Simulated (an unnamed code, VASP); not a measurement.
## Cross-check of Hf32O63 (V_O2) between VASP and the unnamed code

Aim: how closely do two programs agree when they are given the same cell, functional and k mesh? The cell is taken from a series of runs on this material, whose earlier steps may have relaxed, scaled, displaced or heated it; both programs get it as it stands.

Calculated with the unnamed code; plane waves, with VASP 6.6.1 beside it; HSE06.

**1. Starting point**

The cell holds 95 atoms: 32 Hf and 63 O. Cell: a = 10.229 Å, b = 10.363 Å, c = 10.593 Å, α = 90.0°, β = 99.5°, γ = 90.0°. It derives from HfO2 (HfO2 (P2_1/c)). Nearest the centre at fractional (0.724, 0.371, 0.489): Hf17 at 2.23 Å, Hf18 at 2.24 Å, Hf32 at 2.32 Å, Hf23 at 2.33 Å, O74 at 2.42 Å, O77 at 2.44 Å, O75 at 2.55 Å, O67 at 2.60 Å. The cell carries charge +1.

**2. The unnamed code: single point, HSE06**

The unnamed code runs on its PAW soft_1 files.

A single point takes one fixed geometry, so differences don't come from the geometry; what else differs is listed under the comparison.

Contents of input.yaml:

```yaml
crystal:
  checkpoint: "../qp1_M1.relax.run"
  host: checkpoint
total_charge: 1
basis:
  ecutwfc: 420
  xc_grid: 2
hamiltonian:
  xc: hse06
  pseudopotentials: { kind: paw, paw: { folder: soft_1 } }
kpoints:
  mp_grid: { grid: [1, 1, 1] }
magnetization:
  spin_polarized: true
  initial_magnetization: 1
  spin_locking: { lock_magnetization: hard }
scf:
  occupations: { method: fixed }
  max_iter: 60
output:
  forces: true
  charged_corrections:
    epsilon: [[5.04, 0.0, 0.14], [0.0, 5.06, 0.0], [0.14, 0.0, 4.74]]
    static_epsilon: [[21.35, 0.0, 1.58], [0.0, 19.46, 0.0], [1.58, 0.0, 15.71]]
    defect_position: [0.723999, 0.371186, 0.489211]
  eigenvalues: true
  eigenstates: { localisation: true }
  efg: {}
checkpoint:
  write: "../qp1_M1.hyb.run"
  compress: false
  write_wavefunctions: false
  write_every: 100000
```

Run with:

```bash
$ dft run input.yaml --threads 32 --pin off --max-ram 131891MiB --backend cuda --events-out ev --progress --plain --runs-dir out
```

Numbers of over 12 decimals in the logs are rounded to 6 here.

Log:

```text
crystal.checkpoint: the structure is that of <dir>, a `relax` run, at its step 6: its result, under r2scan at a charge of 1 e; 95 atoms read, 0 with a starting moment; this deck's functional is hse06; no density is read with it (checkpoint.read); crystal.structure_sha256 for this input is
exact exchange: scf.exx.singularity resolves to wigner_seitz, which cuts the screened interaction at the faces of the exchange supercell's Wigner-Seitz cell, so that each pair interacts once, at the shortest of its separations (the periodic images that this leaves out come, for a point-like exchange hole, to about 0.005 eV on a filled level). The cut falls within the interaction's reach, and what an exchange supercel
Hf: output.efg is read without spin–orbit coupling, which moves field gradients at and beside such atoms by some per cent and up to a factor of two; PAW files take it under magnetization.noncollinear and magnetization.spin_orbit
Engine: dft, aarch64-unknown-linux-gnu
Pseudopotentials: kind: paw
Pseudopotential: Hf, paw, valence charge 26, recommended cutoff 420 eV (normal), soft_1/Hf.paw
Pseudopotential: O, paw, valence charge 6, recommended cutoff 420 eV (normal), soft_1/O.paw
Functional definition: HSE06
  parameter a = 0.25
  parameter omega = 0.11/bohr
  exchange = pbe_x - a*pbe_x_sr(omega) + a*exact_x_sr(omega)
  correlation = pbe_c
davidson cushion auto → on  (no smearing: the cushion is to keep the highest requested band from converging to the state above it; pin scf.eigensolver.cushion to override)
[...]
Crystal: 95 atoms, lattice volume = 1107.655 Å³
Basis set: ecut = 420 eV, 21675 PW (Γ), exchange–correlation on 144×144×144 points (8 copies of the dense FFT grid, shifted against one another)
Bands: 726, of which v1, the nominal top of the filled ones, is band 605 counted from 1 (604 counted from 0)
Symmetry: 1 space group operations
Space group: P1 (ITA 1), of the structure as read, at distance tolerance 1.0e-4 Å
Magnetic group: BNS 1.1 (UNI 1), of the structure as read, at distance tolerance 1.0e-4 Å
k-points: 1
Non-local potential: Hf, projectors of the file, l = 0: 3, l = 1: 2, l = 2: 2, l = 3: 3
Non-local potential: O, projectors of the file, l = 0: 2, l = 1: 2, l = 2: 1
PAW form: soft (Blöchl's): semilocal exchange-correlation on the pseudo side does not see the compensation charge
PAW frozen core: Hf, regenerated for the run's functional, and the local potential with it (the file was generated under x = pbe(κ = 0.804, μ = 0.219515), c = pbe(β = 0.066725))
PAW frozen core: O, regenerated for the run's functional, and the local potential with it (the file was generated under x = pbe(κ = 0.804, μ = 0.219515), c = pbe(β = 0.066725))
PAW one-centre angular grid: Hf, 590 points (default); XC on 64 Gauss nodes
PAW one-centre angular grid: O, 110 points (default); XC on 96 Gauss nodes
Initial density: superposition of atomic densities (chi_scale 0.1, normalization cell, long waves kept (reshape's long-wave potential 0.22 eV rms))
Starting moments: Σ|m| = 1 μB on 95 of 95 sites
Initial wavefunctions: pseudopotential atomic-orbital guess
[...]
Functional: x = pbe(κ = 0.804, μ = 0.219515), c = pbe(β = 0.066725), warm-up for x = pbe(κ = 0.804, μ = 0.219515) + 0.25 (exact − pbe) at short range (hse, ω = 0.207870 Å⁻¹), c = pbe(β = 0.066725); HSE06 as pw.x's `hse` composes it (authors' and Libxc's form: `xc: wpbeh`)
iter 1 solved again at ethr=6.12e-3 eV; its pass at ethr=1.00e-1 eV (dr2=7.40e1 eV) is discarded
SCF iter   1: F=—  HF=-539068.458301 eV  |Δ(HF+E_count)|=         —  Δρ=4.52e-2 (↑4.45e-2 ↓4.52e-2)  dr2=7.62e1  dr2_m=6.10e-2  M=1.000 μB ∫|m|=1.074 μB  Hψ=9332  reapply=2
preconditioner: auto → none  [insulator: Δε(μ)=1.526 eV  Ē_g=19.231 eV  n_scr=410 (ndim 8)  ℏωp=37.8 eV  f_vac=0.008]
SCF iter   2: F=—  HF=-539047.632550 eV  |Δ(HF+E_count)|=    2.08e1  Δρ=2.55e-2 (↑2.48e-2 ↓2.55e-2)  dr2=2.07e1  dr2_m=3.64e-2  M=1.000 μB ∫|m|=1.061 μB  Hψ=3449
[...]
hybrid outer 1: dexx = +6.164e-1 eV, tail = 1.55e-2 eV
[...]
hybrid outer 2: dexx = +8.998e-5 eV, tail = 2.38e-6 eV, Δε = 3.89e-3 eV (about 1.09e-4 eV left of the loop's levels), ΔF = 5.78e-3 eV/Å (tail 1.81e-3)
[...]
SCF iter   4: F=—  HF=-539049.255645 eV  |Δ(HF+E_count)|=   3.26e-9  Δρ=3.79e-7 (↑3.76e-7 ↓3.79e-7)  dr2=2.42e-9  dr2_m=1.54e-11  M=1.000 μB ∫|m|=1.052 μB sched 1.00e-12)  Hψ=3343
SCF iter   5: F=-539049.255645 eV  HF=-539049.255645 eV  |Δ(HF+E_count)|=  9.31e-10  Δρ=1.00e-7 (↑1.00e-7 ↓9.89e-8)  dr2=3.80e-10  dr2_m=2.51e-12  M=1.000 μB ∫|m|=1.052 μB sched 1.00e-12)  Hψ=3324
SCF 4 converged in 5 iterations: F = -539049.255645 eV  dr2 = 3.80e-10
[...]
hybrid outer 3: dexx = +5.753e-8 eV, tail = 4.97e-9 eV, Δε = 1.32e-4 eV (about 8.61e-6 eV left of the loop's levels), ΔF = 2.01e-4 eV/Å (tail 8.33e-5)
this state was not tested for a lower state beside it, because the functional holds exact exchange (a hybrid, or Hartree-Fock), whose exchange loop this test does not read (fock_operator); the stability check (scf.self_checks: high) cannot read this state: a pseudopotential is PAW: the check reads norm-conserving sets alone
hybrid SCF converged: 3 outer / 17 inner (+9 warm-up), last move |dexx| = 5.75e-8 eV, tail = 4.97e-9 eV
Magnetization: 1.0000 μB (605.0000 up, 604.0000 down)
Absolute magnetization: 1.0517 μB (∫|ρ↑−ρ↓|, with the PAW one-centre terms)
Spin contamination: 0.0015 ħ² per cell (⟨S²⟩ above its minimum at these occupations)
Per-site moments (μB) at R_I (Å): [(4.72367527608809e-5, 0.841323), (0.000916432, 0.844620), (0.000253449, 0.841090), (2.1686052762377867e-5, 0.843315), (-8.933723730149179e-5, 0.884281), (-1.2194959164088341e-5, 0.882026), (0.000238166, 0.879039), (0.000250461, 0.884939), (0.000305862, 
Free energy (F): -539049.255645 eV
Frozen-core exchange: fock
Harris-Foulkes:  -539049.255645 eV  (|F-HF|=2.33e-10)
Internal energy: -539049.255645 eV  (E = F + TS)
E sigma→0 (E₀):  -539049.255645 eV
Fermi energy:    14.342976 (↑ 14.342976, ↓ 11.825484) eV
--- Per-component energies (eV) ---
  E_band       = -4622.625012
  E_kinetic    = 23549.989916
  E_local      = -236907.796025  (includes V_loc(G=0)·N_el)
  E_nonlocal   = 4808.587069
  E_hartree    = 112576.034748
  E_xc         = -10343.409023
  E_vxc        = -10991.300102  (∫ρ·V_xc dr)
  E_exx        = -4924.760855  (= α·E_x^exact, valence–valence)
  E_paw        = -254021.182169  (= ΣΔE_a)
  E_vpaw       = -384.707137  (= ΣTr[D̂ρ^β])
  E_aug_tail   = 0.050613  (compensation charges beyond the density's cutoff)
  E_ewald      = -173821.961791
  E_core_change = 35.191865  (= ΣΔE_core)
  E_smearing   = -0.000000  (= −TS)
  E_closure    = 0.000006  (closes the sum)
  E_deformation_potential = 22.100536  (in the stress; not in F)
  Σ components = -539049.255645   (vs F -539049.255645, Δ=0.00e0)
--- Forces (eV/Å), atoms counted from 1 ---
  atom   1  Hf    -0.04790803     0.00009502    -0.06338602
  atom   2  Hf     0.05282446     0.01966656     0.06251430
  atom   3  Hf     0.06070535    -0.01477750     0.05126254
  atom   4  Hf    -0.05671679    -0.00896660    -0.06339604
  atom   5  O      0.06418474     0.00308811     0.01826967
  atom   6  O     -0.06625133     0.00654526    -0.01599494
  [... 89 more lines of this table ...]
  max |Σ_I F_I| component: 8.03e-6 eV/Å
--- PAW observables at the nuclei: V_zz in 10²¹ V/m², potentials from the cell's mean, atoms counted from 1 ---
  atom   1  Hf V_zz =   +11.974399   η = 0.1071   by run symmetry: allowed
            electrostatic potential = -14185.507573 V   contact ρ = 8655987.102751 e/Å³   contact ρ_s (e/Å³): all electrons -0.001319, valence -0.001339
  atom   2  Hf V_zz =   +12.968183   η = 0.1893   by run symmetry: allowed
            electrostatic potential = -14185.466494 V   contact ρ = 8655986.060140 e/Å³   contact ρ_s (e/Å³): all electrons -0.031802, valence -0.032074
  atom   3  Hf V_zz =   +11.541881   η = 0.3296   by run symmetry: allowed
            electrostatic potential = -14185.469936 V   contact ρ = 8655985.660188 e/Å³   contact ρ_s (e/Å³): all electrons +0.190421, valence +0.189353
  [... 184 more lines of this table ...]
--- Charged-cell corrections in eV (Makov–Payne, q = +1.000 e, ε = [[5.040, 0.000, 0.140], [0.000, 5.060, 0.000], [0.140, 0.000, 4.740]] of the electrons, [[21.350, 0.000, 1.580], [0.000, 19.460, 0.000], [1.580, 0.000, 15.710]] with the ions) ---
  F (periodic)     = -539049.255645  (uncorrected; the corrections below are reported, never added to it)
  E_corr1          = +0.399695  (monopole, q²α_M/2ε̄L, of the cell on which ε is isotropic)
  F Makov-Payne    = n/a  (the rows are of the electrons' constant alone; dft place-levels tells what screens the charge)
  no potential alignment in this run, which stands beside a crystal: run the host's input off dft write-host-input, and read the two finished runs by dft place-levels (neither reads a slab, a wire or a sheet, whose cell leaves a vacuum)
--- Band table (eV) ---
  k-point 0 ↑: bands = ["-51.2955", "-51.2375", "-51.2157", "-51.1997", "-51.1977", "-51.1884", "-51.1836", "-51.1827", "-51.1683", "-51.1667", "-51.1647", "-51.1637", "-51.1603", "-51.1575", "-51.155
  k-point 0 ↓: bands = ["-51.2924", "-51.1996", "-51.1970", "-51.1904", "-51.1864", "-51.1823", "-51.1816", "-51.1676", "-51.1662", "-51.1642", "-51.1607", "-51.1593", "-51.1560", "-51.1552", "-51.153
```

The job ended after 24 s (1 × NVIDIA GB200 with 32 threads of Arm Neoverse V2, shared host; peak memory 3.3 GiB).

The column dr2 measures how far the density is from self-consistency, as an energy; F and HF (Harris–Foulkes) agree once it is small.

**3. VASP: single point, HSE06**

The same cell, functional and mesh now go to VASP, with its own data sets.

Lines of VASP's logs that name or quote its potential files are left out.

The run reads the wave functions of an earlier VASP run, which isn't shown here.

Contents of INCAR:

```
SYSTEM = Hf32O63
PREC = Accurate
ENCUT = 520
EDIFF = 1E-06
NELM = 100
ISMEAR = 0
SIGMA = 0.01
LREAL = Auto
ALGO = Normal
LHFCALC = .TRUE.
AEXX = 0.25
GGA = PE
HFSCREEN = 0.208
LASPH = .TRUE.
NELECT = 697
NBANDS = 415
ISPIN = 2
MAGMOM = 0 0 0 0 0 0 0 0 0 -0 0 0 0 0 0 0 0.03 0.04 0 0 0 0 0.02 0 0 0 0 0 0 0 0 0.02 -0 -0 0 0 0 -0 0 -0 -0 0 -0 0 0 0 0 0 0 0 -0 -0 -0 -0 0 0.01 0 0 0 0 -0 0 0 0 -0 0 0.01 0.01 0 -0 0 -0 0 0.02 0.01 0 0.03 0 0 -0 0 -0 0 0 0 0 0.01 -0 0 0.01 -0 0.01 0 0 0
LMAXMIX = 4
PRECFOCK = Fast
LORBIT = 11
LWAVE = .FALSE.
LCHARG = .FALSE.
ISIF = 2
NUPDOWN = 1
```

Contents of POSCAR:

```
Hf32O63
1.0
   10.2294504898      0.0000000000      0.0087819208
    0.0000000000     10.3626286749      0.0000000000
   -1.7504376039      0.0000000000     10.4476751421
Hf O
32 63
Direct
    0.1388900000      0.2284100000      0.3535600000
    0.3619200000      0.4784600000      0.3955300000
    0.3612300000      0.2713600000      0.1450500000
[... 3 atom lines left out ...]
    0.3619100000      0.2704500000      0.6453600000
[... 8 atom lines left out ...]
    0.1372500000      0.5201000000      0.6041100000
    0.6348500000      0.2243600000      0.3468400000
    0.8666100000      0.4821400000      0.3916600000
    0.8633300000      0.2703500000      0.1451000000
[... 1 atom line left out ...]
    0.6377800000      0.2284500000      0.8526400000
    0.8626100000      0.4797400000      0.8952200000
    0.8681200000      0.2669300000      0.6511500000
    0.6371300000      0.0212700000      0.6029300000
    0.6382600000      0.7289200000      0.3530200000
    0.8637000000      0.9781500000      0.3944900000
[... 1 atom line left out ...]
    0.6383800000      0.5206600000      0.1034500000
[... 2 atom lines left out ...]
    0.8620600000      0.7711100000      0.6456400000
    0.6341400000      0.5269300000      0.6068900000
    0.2236500000      0.3710400000      0.4893500000
[... 4 atom lines left out ...]
    0.4664800000      0.4151300000      0.0768000000
    0.4673000000      0.3336400000      0.3273100000
    0.0349700000      0.0838800000      0.4223900000
[... 2 atom lines left out ...]
    0.2766300000      0.1283200000      0.5101300000
[... 1 atom line left out ...]
    0.0382900000      0.1664400000      0.6737100000
    0.4674500000      0.4143600000      0.5757300000
    0.4657700000      0.3345400000      0.8258900000
[... 8 atom lines left out ...]
    0.0365000000      0.5827400000      0.4207600000
[... 4 atom lines left out ...]
    0.0341600000      0.6657800000      0.6708800000
[... 3 atom lines left out ...]
    0.7766800000      0.1192900000      0.2583900000
[... 1 atom line left out ...]
    0.7241100000      0.3785900000      0.2439800000
    0.5346000000      0.1645500000      0.1713700000
[... 1 atom line left out ...]
    0.9663200000      0.3334100000      0.3263400000
    0.5351600000      0.0804700000      0.4202900000
[... 1 atom line left out ...]
    0.7768200000      0.1203000000      0.7598000000
    0.7713000000      0.1423300000      0.5079000000
    0.7248200000      0.3784300000      0.7299900000
    0.5345100000      0.1654700000      0.6719200000
    0.9556900000      0.4167100000      0.5739900000
    0.9665800000      0.3321900000      0.8304600000
[... 1 atom line left out ...]
    0.7256400000      0.8718300000      0.4883500000
    0.7772100000      0.6219100000      0.2594600000
[... 2 atom lines left out ...]
    0.5353900000      0.6653600000      0.1724500000
[... 2 atom lines left out ...]
    0.5357500000      0.5822600000      0.4229400000
[... 1 atom line left out ...]
    0.7749000000      0.6224000000      0.7614000000
    0.7745400000      0.6247000000      0.5101300000
[... 1 atom line left out ...]
    0.5333800000      0.6672600000      0.6734700000
[... 2 atom lines left out ...]
    0.5351000000      0.5841100000      0.9226300000
```

Contents of KPOINTS:

```
Automatic mesh
0
Gamma
1 1 1
0 0 0
```

PAW data sets: Hf_pv and O (PBE family, release 64).

Run with:

```bash
$ export OMP_NUM_THREADS=3
$ mpirun -np 1 vasp_gam
```

Log:

```text
[banner, memory and clock lines left out]
running    1 mpi-ranks, on    1 nodes
[...]
Offloading initialized ...    1 GPUs detected
[...]
LDA part: xc-table for (Slater+PW92), standard interpolation
 found WAVECAR, reading the header
 POSCAR, INCAR and KPOINTS ok, starting setup
[...]
reading WAVECAR
 the WAVECAR file was read successfully
 initial charge from wavefunction
 entering main loop
       N       E                     dE             d eps       ncg     rms          rms(c)
DAV:   1    -0.116061470192E+04   -0.11606E+04   -0.24886E+01  1752   0.928E+00    0.141E+01
DAV:   2    -0.116060454578E+04    0.10156E-01   -0.12550E+00  1856   0.209E+00    0.840E+00
DAV:   3    -0.116043847480E+04    0.16607E+00   -0.46702E-01  1864   0.112E+00    0.646E+00
DAV:   4    -0.116042411444E+04    0.14360E-01   -0.84431E-02  1872   0.476E-01    0.519E+00
[...]
DAV:  14    -0.116041417048E+04   -0.18511E-05   -0.25049E-07  1033   0.104E-03    0.322E-02
DAV:  15    -0.116041417157E+04   -0.10900E-05   -0.11191E-07  1009   0.750E-04    0.188E-02
DAV:  16    -0.116041417220E+04   -0.62832E-06   -0.53073E-08   954   0.499E-04
   1 F= -.11604142E+04 E0= -.11604142E+04  d E =-.359100E-51  mag=     1.0000
```

From OUTCAR (step 3):

```text
  FREE ENERGIE OF THE ION-ELECTRON SYSTEM (eV)
  ---------------------------------------------------
  free  energy   TOTEN  =     -1160.4141721965 eV

  energy  without entropy=    -1160.4141721965  energy(sigma->0) =    -1160.41417220

 magnetization (x)
# of ion       s       p       d       tot
------------------------------------------
    1        0.000  -0.000   0.000   0.000
    2       -0.000   0.000   0.002   0.003
    3        0.000   0.000   0.000   0.001
    4        0.000   0.000   0.000   0.000
    5       -0.000   0.000   0.000   0.000
    6        0.000   0.000   0.000   0.000
    7        0.000   0.000   0.000   0.000
    8        0.000   0.000   0.000   0.001
    9        0.000   0.000   0.000   0.000
   10        0.000  -0.000  -0.000  -0.000
   11        0.000   0.000   0.000   0.000
   12        0.000   0.000   0.000   0.000
   13        0.000   0.000   0.000   0.000
[...]
--------------------------------------------------
tot          0.039   0.201   0.256   0.497
```

The run ends at a pressure of -5.50 GPa, with forces up to 0.39 eV/Å.

**4. Comparison**

Known differences besides the potentials themselves: exact exchange at q = 0 is treated differently, which shows on coarse meshes; VASP keeps PBE cores, the unnamed code makes them for the functional; fixed occupations in the unnamed code, narrow Gaussian smearing in VASP; the cutoff is 420 eV in the unnamed code and 520 eV in VASP (PREC = Accurate, projectors in real space); VASP takes a coarser grid for exact exchange (PRECFOCK = Fast); site moments are counted in spheres of each program's own size. Total energies have different zeros and are not compared.

The two programs side by side:

```
                             quantity  unnamed  VASP  difference
total moment, fixed by the input (μB)    1.00  1.00        0.00
                  moment on Hf18 (μB)    0.04  0.13       -0.09
                  moment on Hf17 (μB)    0.03  0.11       -0.07
                  moment on Hf23 (μB)    0.02  0.06       -0.04
                  moment on Hf32 (μB)    0.02  0.06       -0.04
```

Forces on 7 of the 95 atoms, those with the largest forces and the largest differences (eV/Å; atoms numbered as in POSCAR):

```
atom         unnamed x, y, z            VASP x, y, z
Hf17  -0.078, -0.039, -0.084  -0.200, -0.207, -0.261
Hf18     0.102, 0.036, 0.012     0.293, 0.066, 0.005
Hf22     0.062, 0.017, 0.077    0.160, -0.013, 0.168
Hf23    0.071, -0.030, 0.107    0.192, -0.039, 0.265
Hf28  -0.070, -0.001, -0.072   -0.162, 0.064, -0.148
Hf31     0.065, 0.004, 0.068     0.150, 0.064, 0.154
Hf32   -0.083, 0.029, -0.026   -0.219, 0.162, -0.017
```

The forces differ by 52 meV/Å r.m.s., which is 56.7 % of the r.m.s. force of 0.092 eV/Å (both taken over all components). The cell carries a charge of +1 e against a uniform background, so its pressure also hangs on how the neutralising background is counted, and in a defect's cell a gap may be the spacing between its levels.

**5. Summary of results**

```json
{
 "r.m.s. force difference (single point, HSE06)": "52 meV/Å"
}
```

What this shows: The r.m.s. force difference is 52 meV/Å (single point, HSE06), beyond the 12 meV/Å picked in this series as the mark of a large difference. The data sets hold unlike numbers of valence electrons (1209 in the unnamed code and 697 in VASP), so part of the differences may come from the potentials. What causes the difference of the single point, HSE06 pair stays open here. Such differences can come from data sets, numerical settings and the points named under the comparisons, not from the functional's error against experiment.

[Lines on the potential files, build, host, timing and source positions are cut from VASP's logs without a mark.]

[Logs are printed without paths, hosts, clocks, repeated set-up lines and the standing remarks that a program may print on its own settings, such as how far it seeks lower states.]

[Hosts, paths, dates, database ids (printed as entryN), source tags and the programs' standing remarks are cut or masked in the printed files.]

[VASP runs that did not converge can be left out without a line of their own.]
